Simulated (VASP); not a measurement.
# LaS (Fm-3m) in VASP: single point with PBE

Aim: the single point of LaS with PBE.

All numbers are computed with VASP 6.6.1; they aren't measurements. Logs are shortened: lines on timing, memory, paths and dates and some standing lists are left out, and cuts for length are marked.

**1. The structure**

Symmetry: Fm-3m, No. 225, cubic system. The conventional cell has a = 5.854 Å, b = 5.854 Å, c = 5.854 Å, α = 90.00°, β = 90.00°, γ = 90.00°. Around La (site symmetry m-3m) lie 6 S at 2.93 Å. S (site symmetry m-3m) has 6 La at 2.93 Å as nearest neighbours.

**2. Single point, PBE**

The input, INCAR:

```
SYSTEM = LaS
ALGO = Fast
EDIFF = 1E-6
ENCUT = 520
GGA = PE
ISIF = 2
ISMEAR = -1
LASPH = .TRUE.
LCHARG = .FALSE.
LREAL = .FALSE.
LWAVE = .FALSE.
NBANDS = 16
NELM = 100
PREC = Accurate
SIGMA = 0.05
```

The input, KPOINTS:

```
k-points
0
G
  3 3 3
  0 0 0
```

The input, POSCAR:

```
LaS
1.0
    0.0000000000      2.9270000000      2.9270000000
    2.9270000000      0.0000000000      2.9270000000
    2.9270000000      2.9270000000      0.0000000000
La S
1 1
Direct
    0.0000000000      0.0000000000      0.0000000000
    0.5000000000      0.5000000000      0.5000000000
```

Potentials or basis: VASP PAW PBE potentials, release 64 (La, S).

The run is started by

```console
$ cat potpaw_PBE.64/La/POTCAR potpaw_PBE.64/S/POTCAR > POTCAR
$ mpirun -np 1 vasp_std > vasp.out
```

OUTCAR:

```text
SYSTEM = LaS
   EDIFF = 1E-6
   ENCUT = 520
   GGA = PE
   ISIF = 2
   ISMEAR = -1
   LASPH = .TRUE.
   LREAL = .FALSE.
   NELM = 100
   PREC = Accurate

 ion  position               nearest neighbor table
   1  0.000  0.000  0.000-   2 2.93   2 2.93   2 2.93   2 2.93   2 2.93   2 2.93
   2  0.500  0.500  0.500-   1 2.93   1 2.93   1 2.93   1 2.93   1 2.93   1 2.93

  LATTYP: Found a face centered cubic cell.
 ALAT       =     5.8540000000

  Lattice vectors:

 A1 = (   0.0000000000,   2.9270000000,   2.9270000000)
 A2 = (   2.9270000000,   0.0000000000,   2.9270000000)
 A3 = (   2.9270000000,   2.9270000000,   0.0000000000)

Analysis of symmetry for initial positions (statically):
=====================================================================
 Subroutine PRICEL returns:
 Original cell was already a primitive cell.

 Routine SETGRP: Setting up the symmetry group for a
 face centered cubic supercell.

 Subroutine GETGRP returns: Found 48 space group operations
 (whereof 48 operations were pure point group operations)
 out of a pool of 48 trial point group operations.

The static configuration has the point symmetry O_h .

Analysis of symmetry for dynamics (positions and initial velocities):
=====================================================================
 Subroutine PRICEL returns:
 Original cell was already a primitive cell.

 Routine SETGRP: Setting up the symmetry group for a
 face centered cubic supercell.

 Subroutine GETGRP returns: Found 48 space group operations
 (whereof 48 operations were pure point group operations)
 out of a pool of 48 trial point group operations.

The dynamic configuration has the point symmetry O_h .

 Subroutine INISYM returns: Found 48 space group operations
 (whereof 48 operations are pure point group operations),
 and found     1 'primitive' translations

----------------------------------------------------------------------------------------

                                     Primitive cell

  volume of cell :      50.1531

  direct lattice vectors                    reciprocal lattice vectors
     0.000000000  2.927000000  2.927000000    -0.170823369  0.170823369  0.170823369
     2.927000000  0.000000000  2.927000000     0.170823369 -0.170823369  0.170823369
     2.927000000  2.927000000  0.000000000     0.170823369  0.170823369 -0.170823369

  length of vectors
[... 60 lines left out ...]
   NELM   =    100;   NELMIN=  2; NELMDL= -5     # of ELM steps
   EDIFF  = 0.1E-05   stopping-criterion for ELM
   LREAL  =      F    real-space projection
   EDIFFG = 0.1E-04   stopping-criterion for IOM
   NSW    =      0    number of steps for IOM
   IBRION =     -1    ionic relax: 0-MD 1-quasi-New 2-CG
   NFREE  =      0    steps in history (QN), initial steepest desc. (CG)
   ISIF   =      2    stress and relaxation
   ISYM   =      2    0-nonsym 1-usesym 2-fastsym
   POTIM  = 0.5000    time-step for ionic-motion
   TEBEG  =    0.0;   TEEND  =   0.0 temperature during run
   PSTRESS=    0.0 pullay stress
   NELECT =      17.0000    total number of electrons
   NUPDOWN=      -1.0000    fix difference up-down
   EMIN   =  10.00;   EMAX   =-10.00  energy-range for DOS
   EFERMI =   0.00;   METHOD = LEGACY
   ISMEAR =    -1;   SIGMA  =   0.05  broadening in eV -4-tet -1-fermi 0-gaus
   EFERMI_NEDOS =   21; number of points for ismear=-14 and -15
   IALGO  =     68    algorithm
   IMIX   =      4    mixing-type and parameters
     AMIX     =   0.40;   BMIX     =  1.00
     AMIX_MAG =   1.60;   BMIX_MAG =  1.00
  volume/ion in A,a.u.               =      25.08       169.23
  Fermi-wavevector in a.u.,A,eV,Ry     =   1.141454  2.157035 17.727265  1.302917
  Thomas-Fermi vector in A             =   2.278154
   LORBIT       =      0    0 simple, 1 ext, 2 COOP (PROOUT), +10 PAW based schemes
   GGA     = PE    functional components
   LHFCALC =     F    Hartree Fock is set to
   AEXX    =    0.0000 exact exchange contribution
   IVDW    =     0    specifies the selected vdW correction
   LEPSILON=     F    determine dielectric tensor
   LRPA    =     F    only Hartree local field effects (RPA)
 non-spin polarized calculation
 RMM-DIIS sequential band-by-band and
  energy-cutoff  :      520.00
  volume of cell :       50.15
 maximum number of plane-waves:      1363
   NGX = 15   NGY = 15   NGZ = 15

 number of electron      16.9999999 magnetization

 Free energy of the ion-electron system (eV)
  ---------------------------------------------------
  ext. energy  EPLUGINS =         0.00000000
  ---------------------------------------------------
  free energy    TOTEN  =       -13.22057978 eV

  energy without entropy =      -13.18485622  energy(sigma->0) =      -13.20271800

 E-fermi :   9.2123     XC(G=0): -10.0725

 val. band max:        9.1345159540   @ k =   0.0000   0.0000   0.0000
 cond. band min:       9.2289448930   @ k =  -0.3333   0.3333   0.0000
 fundamental gap:      0.0944289391
 Fermi energy:         9.2122635600

 k-point     1 :       0.0000    0.0000    0.0000
  band No.  band energies     occupation
      1     -24.1150      2.00000
      2      -7.6330      2.00000
      3      -7.6330      2.00000
      4      -7.6330      2.00000
      5      -4.9948      2.00000
      6       5.6537      2.00000
[... 53 lines left out ...]
      3      -8.1349      2.00000
      4      -7.7829      2.00000
      5      -4.1172      2.00000
      6       4.0514      2.00000
[... 8 lines left out ...]
     15      10.9891      0.00000
     16      11.3735      0.00000

------------------------ aborting loop because EDIFF is reached ----------------------------------------

  FORCE on cell =-STRESS in cart. coord.  units (eV):
  Direction    XX          YY          ZZ          XY          YZ          ZX
  --------------------------------------------------------------------------------------
  -------------------------------------------------------------------------------------
  Total        0.5688285      0.5688285      0.5688285     -0.0000000     -0.0000000     -0.0000000
  in kB       18.1716240     18.1716240     18.1716240     -0.0000000     -0.0000000     -0.0000000
  external PRESSURE =      18.1716240 kB  Pullay stress =       0.0000000 kB

 VOLUME and BASIS-vectors are now :
 -----------------------------------------------------------------------------
  energy-cutoff  :      520.00
  volume of cell :       50.15
      direct lattice vectors                 reciprocal lattice vectors
     0.000000000  2.927000000  2.927000000    -0.170823369  0.170823369  0.170823369
     2.927000000  0.000000000  2.927000000     0.170823369 -0.170823369  0.170823369
     2.927000000  2.927000000  0.000000000     0.170823369  0.170823369 -0.170823369

 POSITION                                       TOTAL-FORCE (eV/Angst)
 -----------------------------------------------------------------------------------
      0.00000      0.00000      0.00000         0.000000     -0.000000     -0.000000
      2.92700      2.92700      2.92700        -0.000000      0.000000      0.000000
 -----------------------------------------------------------------------------------
    total drift:                                0.000000     -0.000000     -0.000000

  FREE ENERGIE OF THE ION-ELECTRON SYSTEM (eV)
  ---------------------------------------------------
  free  energy   TOTEN  =       -13.2205797772 eV

  energy  without entropy=      -13.1848562217  energy(sigma->0) =      -13.20271800
```

stdout:

```text
POSCAR found type information on POSCAR LaS
 POSCAR found :  2 types and       2 ions
 scaLAPACK will be used
 LDA part: xc-table for (Slater+PW92), standard interpolation
 POSCAR, INCAR and KPOINTS ok, starting setup
 FFT: planning ... GRIDC
 FFT: planning ... GRID_SOFT
 FFT: planning ... GRID
 WAVECAR not read
 entering main loop
```

Wall time 14 s (1 thread of AMD EPYC 9R45 (Zen 5), shared host); peak memory 0.15 GiB.

What came out:

```
Free energy            : -13.2206 eV
Pressure               : 1.8 GPa
Band gap on the k mesh : none (metal or under the smearing width)
```

Levels at points of the mesh, in eV from the Fermi level:
| k point | band 5 | band 6 | band 7 | band 8 | band 9 | band 10 | band 11 | band 12 |
| --- | --- | --- | --- | --- | --- | --- | --- | --- |
| (0.00, 0.00, 0.00) | -14.21 | -3.56 | -3.56 | -3.56 | -0.08 | -0.08 | -0.08 | 0.90 |

Caveat: the k mesh is coarse (spacing up to 0.62 Å⁻¹), so the values aren't converged. Spin-orbit coupling is left out, which matters for the levels of La.
